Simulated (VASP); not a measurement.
# CaZn3 (Fm-3m) in VASP: relaxation of cell and atoms with PBEsol

Aim: the relaxation of cell and atoms of CaZn3 with PBEsol.

Everything below comes from runs of VASP 6.6.1. Logs are shortened: lines on timing, memory, paths and dates and some standing lists are left out, and cuts for length are marked.

## Step 1: The cell of the first run

It takes space group Fm-3m (No. 225, cubic). Conventional cell: a = 6.712 Å, b = 6.712 Å, c = 6.712 Å, α = 90.00°, β = 90.00°, γ = 90.00°. Within 3.8 Å of Ca (site symmetry m-3m) lie 14 Zn at 2.91 to 3.36 Å. Zn (site symmetry m-3m) has 8 Zn at 2.91 Å and 6 Ca at 3.36 Å within 3.8 Å. Zn (site symmetry -43m) has 4 Ca at 2.91 Å and 10 Zn at 2.91 to 3.36 Å within 3.8 Å.

## Step 2: Relaxation of cell and atoms, PBEsol

The input, INCAR:

```
ALGO = Normal ; EDIFF = 1E-6
EDIFFG = -0.03 ; ENCUT = 600
GGA = PS ; IBRION = 2
ISIF = 3 ; ISMEAR = -1
LASPH = True ; LCHARG = False
LREAL = False ; LWAVE = False
NELM = 60 ; NSW = 80
PREC = Accurate ; SIGMA = 0.02
```

The input, KPOINTS:

```
k-points
0
Gamma
  7 7 7
```

The input, POSCAR:

```
CaZn3
1.0
    0.0000000000      3.3561460000      3.3561460000
    3.3561460000      0.0000000000      3.3561460000
    3.3561460000      3.3561460000      0.0000000000
Ca Zn
1 3
Direct
    0.5000000000      0.5000000000      0.5000000000
    0.0000000000      0.0000000000      0.0000000000
    0.2500000000      0.2500000000      0.2500000000
    0.7500000000      0.7500000000      0.7500000000
```

Potentials or basis: VASP PAW PBE potentials, release 64 (Ca_sv, Zn).

Run with:

```sh
$ cat potpaw_PBE.64/Ca_sv/POTCAR potpaw_PBE.64/Zn/POTCAR > POTCAR
$ mpirun -np 1 vasp_std > vasp.out
```

OUTCAR:

```text
EDIFF = 1E-6
   EDIFFG = -0.03
   ENCUT = 600
   GGA = PS
   IBRION = 2
   ISIF = 3
   ISMEAR = -1
   LASPH = True
   LREAL = False
   NELM = 60
   NSW = 80
   PREC = Accurate

 ion  position               nearest neighbor table
   1  0.500  0.500  0.500-   3 2.91   3 2.91   3 2.91   3 2.91   4 2.91   4 2.91   4 2.91   4 2.91

   2  0.000  0.000  0.000-   4 2.91   4 2.91   4 2.91   3 2.91   4 2.91   3 2.91   3 2.91   3 2.91

   3  0.250  0.250  0.250-   2 2.91   2 2.91   2 2.91   1 2.91   2 2.91   1 2.91   1 2.91   1 2.91

   4  0.750  0.750  0.750-   1 2.91   1 2.91   1 2.91   1 2.91   2 2.91   2 2.91   2 2.91   2 2.91

  LATTYP: Found a face centered cubic cell.
 ALAT       =     6.7122920000

  Lattice vectors:

 A1 = (   0.0000000000,   3.3561460000,   3.3561460000)
 A2 = (   3.3561460000,   0.0000000000,   3.3561460000)
 A3 = (   3.3561460000,   3.3561460000,   0.0000000000)

Analysis of symmetry for initial positions (statically):
=====================================================================
 Subroutine PRICEL returns:
 Original cell was already a primitive cell.

 Routine SETGRP: Setting up the symmetry group for a
 face centered cubic supercell.

 Subroutine GETGRP returns: Found 48 space group operations
 (whereof 48 operations were pure point group operations)
 out of a pool of 48 trial point group operations.

The static configuration has the point symmetry O_h .

Analysis of symmetry for dynamics (positions and initial velocities):
=====================================================================
 Subroutine PRICEL returns:
 Original cell was already a primitive cell.

 Routine SETGRP: Setting up the symmetry group for a
 face centered cubic supercell.

 Subroutine GETGRP returns: Found 48 space group operations
 (whereof 48 operations were pure point group operations)
 out of a pool of 48 trial point group operations.

The dynamic configuration has the point symmetry O_h .

 Subroutine INISYM returns: Found 48 space group operations
 (whereof 48 operations are pure point group operations),
 and found     1 'primitive' translations

----------------------------------------------------------------------------------------

                                     Primitive cell

  volume of cell :      75.6054

  direct lattice vectors                    reciprocal lattice vectors
     0.000000000  3.356146000  3.356146000    -0.148980408  0.148980408  0.148980408
     3.356146000  0.000000000  3.356146000     0.148980408 -0.148980408  0.148980408
     3.356146000  3.356146000  0.000000000     0.148980408  0.148980408 -0.148980408

  length of vectors
     4.746307191  4.746307191  4.746307191     0.258041636  0.258041636  0.258041636

  position of ions in fractional coordinates (direct lattice)
     0.500000000  0.500000000  0.500000000
     0.000000000  0.000000000  0.000000000
     0.250000000  0.250000000  0.250000000
     0.750000000  0.750000000  0.750000000

  ion indices of the primitive-cell ions
   primitive index   ion index
                 1           1
                 2           2
                 3           3
                 4           4

----------------------------------------------------------------------------------------

 KPOINTS: k-points

Automatic generation of k-mesh.
 Grid dimensions read from file:
 generate k-points for:    7    7    7

 Generating k-lattice:

  Cartesian coordinates                     Fractional coordinates (reciprocal lattice)
    -0.021282915  0.021282915  0.021282915     0.142857143  0.000000000  0.000000000
     0.021282915 -0.021282915  0.021282915     0.000000000  0.142857143  0.000000000
     0.021282915  0.021282915 -0.021282915     0.000000000  0.000000000  0.142857143

  Length of vectors
     0.036863091  0.036863091  0.036863091

  Shift w.r.t. Gamma in fractional coordinates (k-lattice)
     0.000000000  0.000000000  0.000000000

 Subroutine IBZKPT returns following result:
 ===========================================

 Found     20 irreducible k-points:

 Following reciprocal coordinates:
            Coordinates               Weight
  0.000000  0.000000  0.000000      1.000000
  0.142857  0.000000  0.000000      8.000000
  0.285714  0.000000  0.000000      8.000000
  0.428571  0.000000  0.000000      8.000000
  0.142857  0.142857  0.000000      6.000000
  0.285714  0.142857  0.000000     24.000000
[... 12 lines left out ...]
 -0.428571  0.428571  0.142857     24.000000
 -0.285714  0.428571  0.142857     24.000000
   k-points           NKPTS =     20   k-points in BZ     NKDIM =     20   number of bands    NBANDS=     27
   number of dos      NEDOS =    301   number of ions     NIONS =      4
   total plane-waves  NPLWV =  64000
   dimension x,y,z NGX =    40 NGY =   40 NGZ =   40
   dimension x,y,z NGXF=    80 NGYF=   80 NGZF=   80
   ions per type =               1   3
   NGX,Y,Z   is equivalent  to a cutoff of  14.01, 14.01, 14.01 a.u.
   NGXF,Y,Z  is equivalent  to a cutoff of  28.02, 28.02, 28.02 a.u.
 SYSTEM =  unknown system
   PREC   = accura    normal or accurate (medium, high low for compatibility)
   ISTART =      0    job   : 0-new  1-cont  2-samecut
   ICHARG =      2    charge: 1-file 2-atom 10-const
   ISPIN  =      1    spin polarized calculation?
   LNONCOLLINEAR =      F non collinear calculations
   LSORBIT =      F    spin-orbit coupling
   LASPH  =      T    aspherical Exc in radial PAW
   ENCUT  =  600.0 eV  44.10 Ry    6.64 a.u.   9.48  9.48  9.48*2*pi/ulx,y,z
   NELM   =     60;   NELMIN=  2; NELMDL= -5     # of ELM steps
   EDIFF  = 0.1E-05   stopping-criterion for ELM
   LREAL  =      F    real-space projection
   EDIFFG = -.3E-01   stopping-criterion for IOM
   NSW    =     80    number of steps for IOM
   IBRION =      2    ionic relax: 0-MD 1-quasi-New 2-CG
   NFREE  =      1    steps in history (QN), initial steepest desc. (CG)
   ISIF   =      3    stress and relaxation
   ISYM   =      2    0-nonsym 1-usesym 2-fastsym
   POTIM  = 0.5000    time-step for ionic-motion
   TEBEG  =    0.0;   TEEND  =   0.0 temperature during run
   PSTRESS=    0.0 pullay stress
   NELECT =      46.0000    total number of electrons
   NUPDOWN=      -1.0000    fix difference up-down
   EMIN   =  10.00;   EMAX   =-10.00  energy-range for DOS
   EFERMI =   0.00;   METHOD = LEGACY
   ISMEAR =    -1;   SIGMA  =   0.02  broadening in eV -4-tet -1-fermi 0-gaus
   EFERMI_NEDOS =   21; number of points for ismear=-14 and -15
   IALGO  =     38    algorithm
   IMIX   =      4    mixing-type and parameters
     AMIX     =   0.40;   BMIX     =  1.00
     AMIX_MAG =   1.60;   BMIX_MAG =  1.00
  volume/ion in A,a.u.               =      18.90       127.55
  Fermi-wavevector in a.u.,A,eV,Ry     =   1.387213  2.621453 26.182520  1.924361
  Thomas-Fermi vector in A             =   2.511456
   LORBIT       =      0    0 simple, 1 ext, 2 COOP (PROOUT), +10 PAW based schemes
   GGA     = PS    functional components
   LHFCALC =     F    Hartree Fock is set to
   AEXX    =    0.0000 exact exchange contribution
   IVDW    =     0    specifies the selected vdW correction
   LEPSILON=     F    determine dielectric tensor
   LRPA    =     F    only Hartree local field effects (RPA)
 conjugate gradient relaxation of ions
 non-spin polarized calculation
  energy-cutoff  :      600.00
  volume of cell :       75.61
 maximum number of plane-waves:      2565
 NGX is ok and might be reduce to    40
   NGX = 19   NGY = 19   NGZ = 19

--------------------------------------- Ionic step        1  -------------------------------------------

 number of electron      45.9999971 magnetization

 Free energy of the ion-electron system (eV)
  ---------------------------------------------------
  ext. energy  EPLUGINS =         0.00000000
  ---------------------------------------------------
  free energy    TOTEN  =        -7.40375627 eV

  energy without entropy =       -7.40098890  energy(sigma->0) =       -7.40237259

------------------------ aborting loop because EDIFF is reached ----------------------------------------

  FORCE on cell =-STRESS in cart. coord.  units (eV):
  Direction    XX          YY          ZZ          XY          YZ          ZX
  --------------------------------------------------------------------------------------
  -------------------------------------------------------------------------------------
  Total       -1.5383131     -1.5383131     -1.5383131     -0.0000000      0.0000000      0.0000000
  in kB      -32.5988878    -32.5988878    -32.5988878     -0.0000000      0.0000000      0.0000000
  external PRESSURE =     -32.5988878 kB  Pullay stress =       0.0000000 kB

 VOLUME and BASIS-vectors are now :
 -----------------------------------------------------------------------------
  energy-cutoff  :      600.00
  volume of cell :       75.61
      direct lattice vectors                 reciprocal lattice vectors
     0.000000000  3.356146000  3.356146000    -0.148980408  0.148980408  0.148980408
     3.356146000  0.000000000  3.356146000     0.148980408 -0.148980408  0.148980408
     3.356146000  3.356146000  0.000000000     0.148980408  0.148980408 -0.148980408
[... 39 lines left out ...]
 POSITION                                       TOTAL-FORCE (eV/Angst)
 -----------------------------------------------------------------------------------
      3.29388      3.29388      3.29388         0.000000      0.000000      0.000000
      0.00000      0.00000      0.00000         0.000000      0.000000      0.000000
      1.64694      1.64694      1.64694         0.000000      0.000000      0.000000
      4.94082      4.94082      4.94082        -0.000000     -0.000000     -0.000000
 -----------------------------------------------------------------------------------
    total drift:                               -0.000000     -0.000000      0.000000

  FREE ENERGIE OF THE ION-ELECTRON SYSTEM (eV)
  ---------------------------------------------------
  free  energy   TOTEN  =        -7.4578137638 eV

  energy  without entropy=       -7.4556494317  energy(sigma->0) =       -7.45673160

--------------------------------------- Ionic step        3  -------------------------------------------

 number of electron      46.0000024 magnetization

 Free energy of the ion-electron system (eV)
  ---------------------------------------------------
  ext. energy  EPLUGINS =         0.00000000
  ---------------------------------------------------
  free energy    TOTEN  =        -7.46026574 eV

  energy without entropy =       -7.45830377  energy(sigma->0) =       -7.45928476

 E-fermi :   3.0477     XC(G=0): -11.0336

 val. band max:        2.9565205744   @ k =   0.2857   0.0000   0.0000
 cond. band min:       3.0657738682   @ k =  -0.4286   0.2857   0.0000
 fundamental gap:      0.1092532938
 Fermi energy:         3.0477148521

 k-point     1 :       0.0000    0.0000    0.0000
  band No.  band energies     occupation
      1     -37.1051      2.00000
      2     -18.3085      2.00000
      3     -18.3085      2.00000
      4     -18.3085      2.00000
      5      -5.4597      2.00000
      6      -4.5772      2.00000
[... 19 lines left out ...]
     26       5.9651      0.00000
     27       5.9651      0.00000
[... 590 lines left out ...]
 POSITION                                       TOTAL-FORCE (eV/Angst)
 -----------------------------------------------------------------------------------
      3.27569      3.27569      3.27569        -0.000000     -0.000000     -0.000000
      0.00000      0.00000      0.00000        -0.000000     -0.000000     -0.000000
      1.63785      1.63785      1.63785         0.000000      0.000000      0.000000
      4.91354      4.91354      4.91354        -0.000000     -0.000000     -0.000000
 -----------------------------------------------------------------------------------
    total drift:                               -0.000000     -0.000000      0.000000

  FREE ENERGIE OF THE ION-ELECTRON SYSTEM (eV)
  ---------------------------------------------------
  free  energy   TOTEN  =        -7.4602657414 eV

  energy  without entropy=       -7.4583037747  energy(sigma->0) =       -7.45928476

 reached required accuracy - stopping structural energy minimisation
```

Wall time 2.2 min (1 thread of Intel Xeon Platinum 8559C (Emerald Rapids), shared host); peak memory 0.26 GiB.

Results:

```yaml
Free_energy: -7.4603 eV
Relaxed_volume: 17.57 Å³/atom
Relaxed_cell: a = 4.633 Å, b = 4.633 Å, c = 4.633 Å, α = 60.00°, β = 60.00°, γ = 60.00°
Space_group_after_relaxing_to_0.1_Å: Fm-3m (No. 225)
Energy_gained_by_relaxing: 14.1 meV/atom
Ionic_steps: 3
Pressure_after_relaxing: 0.1 GPa
Band_gap_on_the_k_mesh: zero (bands 23 and 24 overlap by 1.73 eV)
```

Step by step:
```csv
step,energy change (eV),largest force (eV/Å),pressure (GPa),volume (Å³)
1,0.0000,0.0000,-3.26,75.61
2,-0.0541,0.0000,-0.84,71.47
3,-0.0565,0.0000,0.13,70.30
```

Final structure:
```
Ca Zn
1.0
     0.00000    3.27569    3.27569
     3.27569    0.00000    3.27569
     3.27569    3.27569    0.00000
Ca Zn
1 3
Direct
  0.50000 0.50000 0.50000
  0.00000 0.00000 0.00000
  0.25000 0.25000 0.25000
  0.75000 0.75000 0.75000
```

Caveat: the PAW data sets were made with another functional, which shifts forces and pressure a little.

The gap in the log of VASP goes by the Fermi energy; the results here count the filled bands.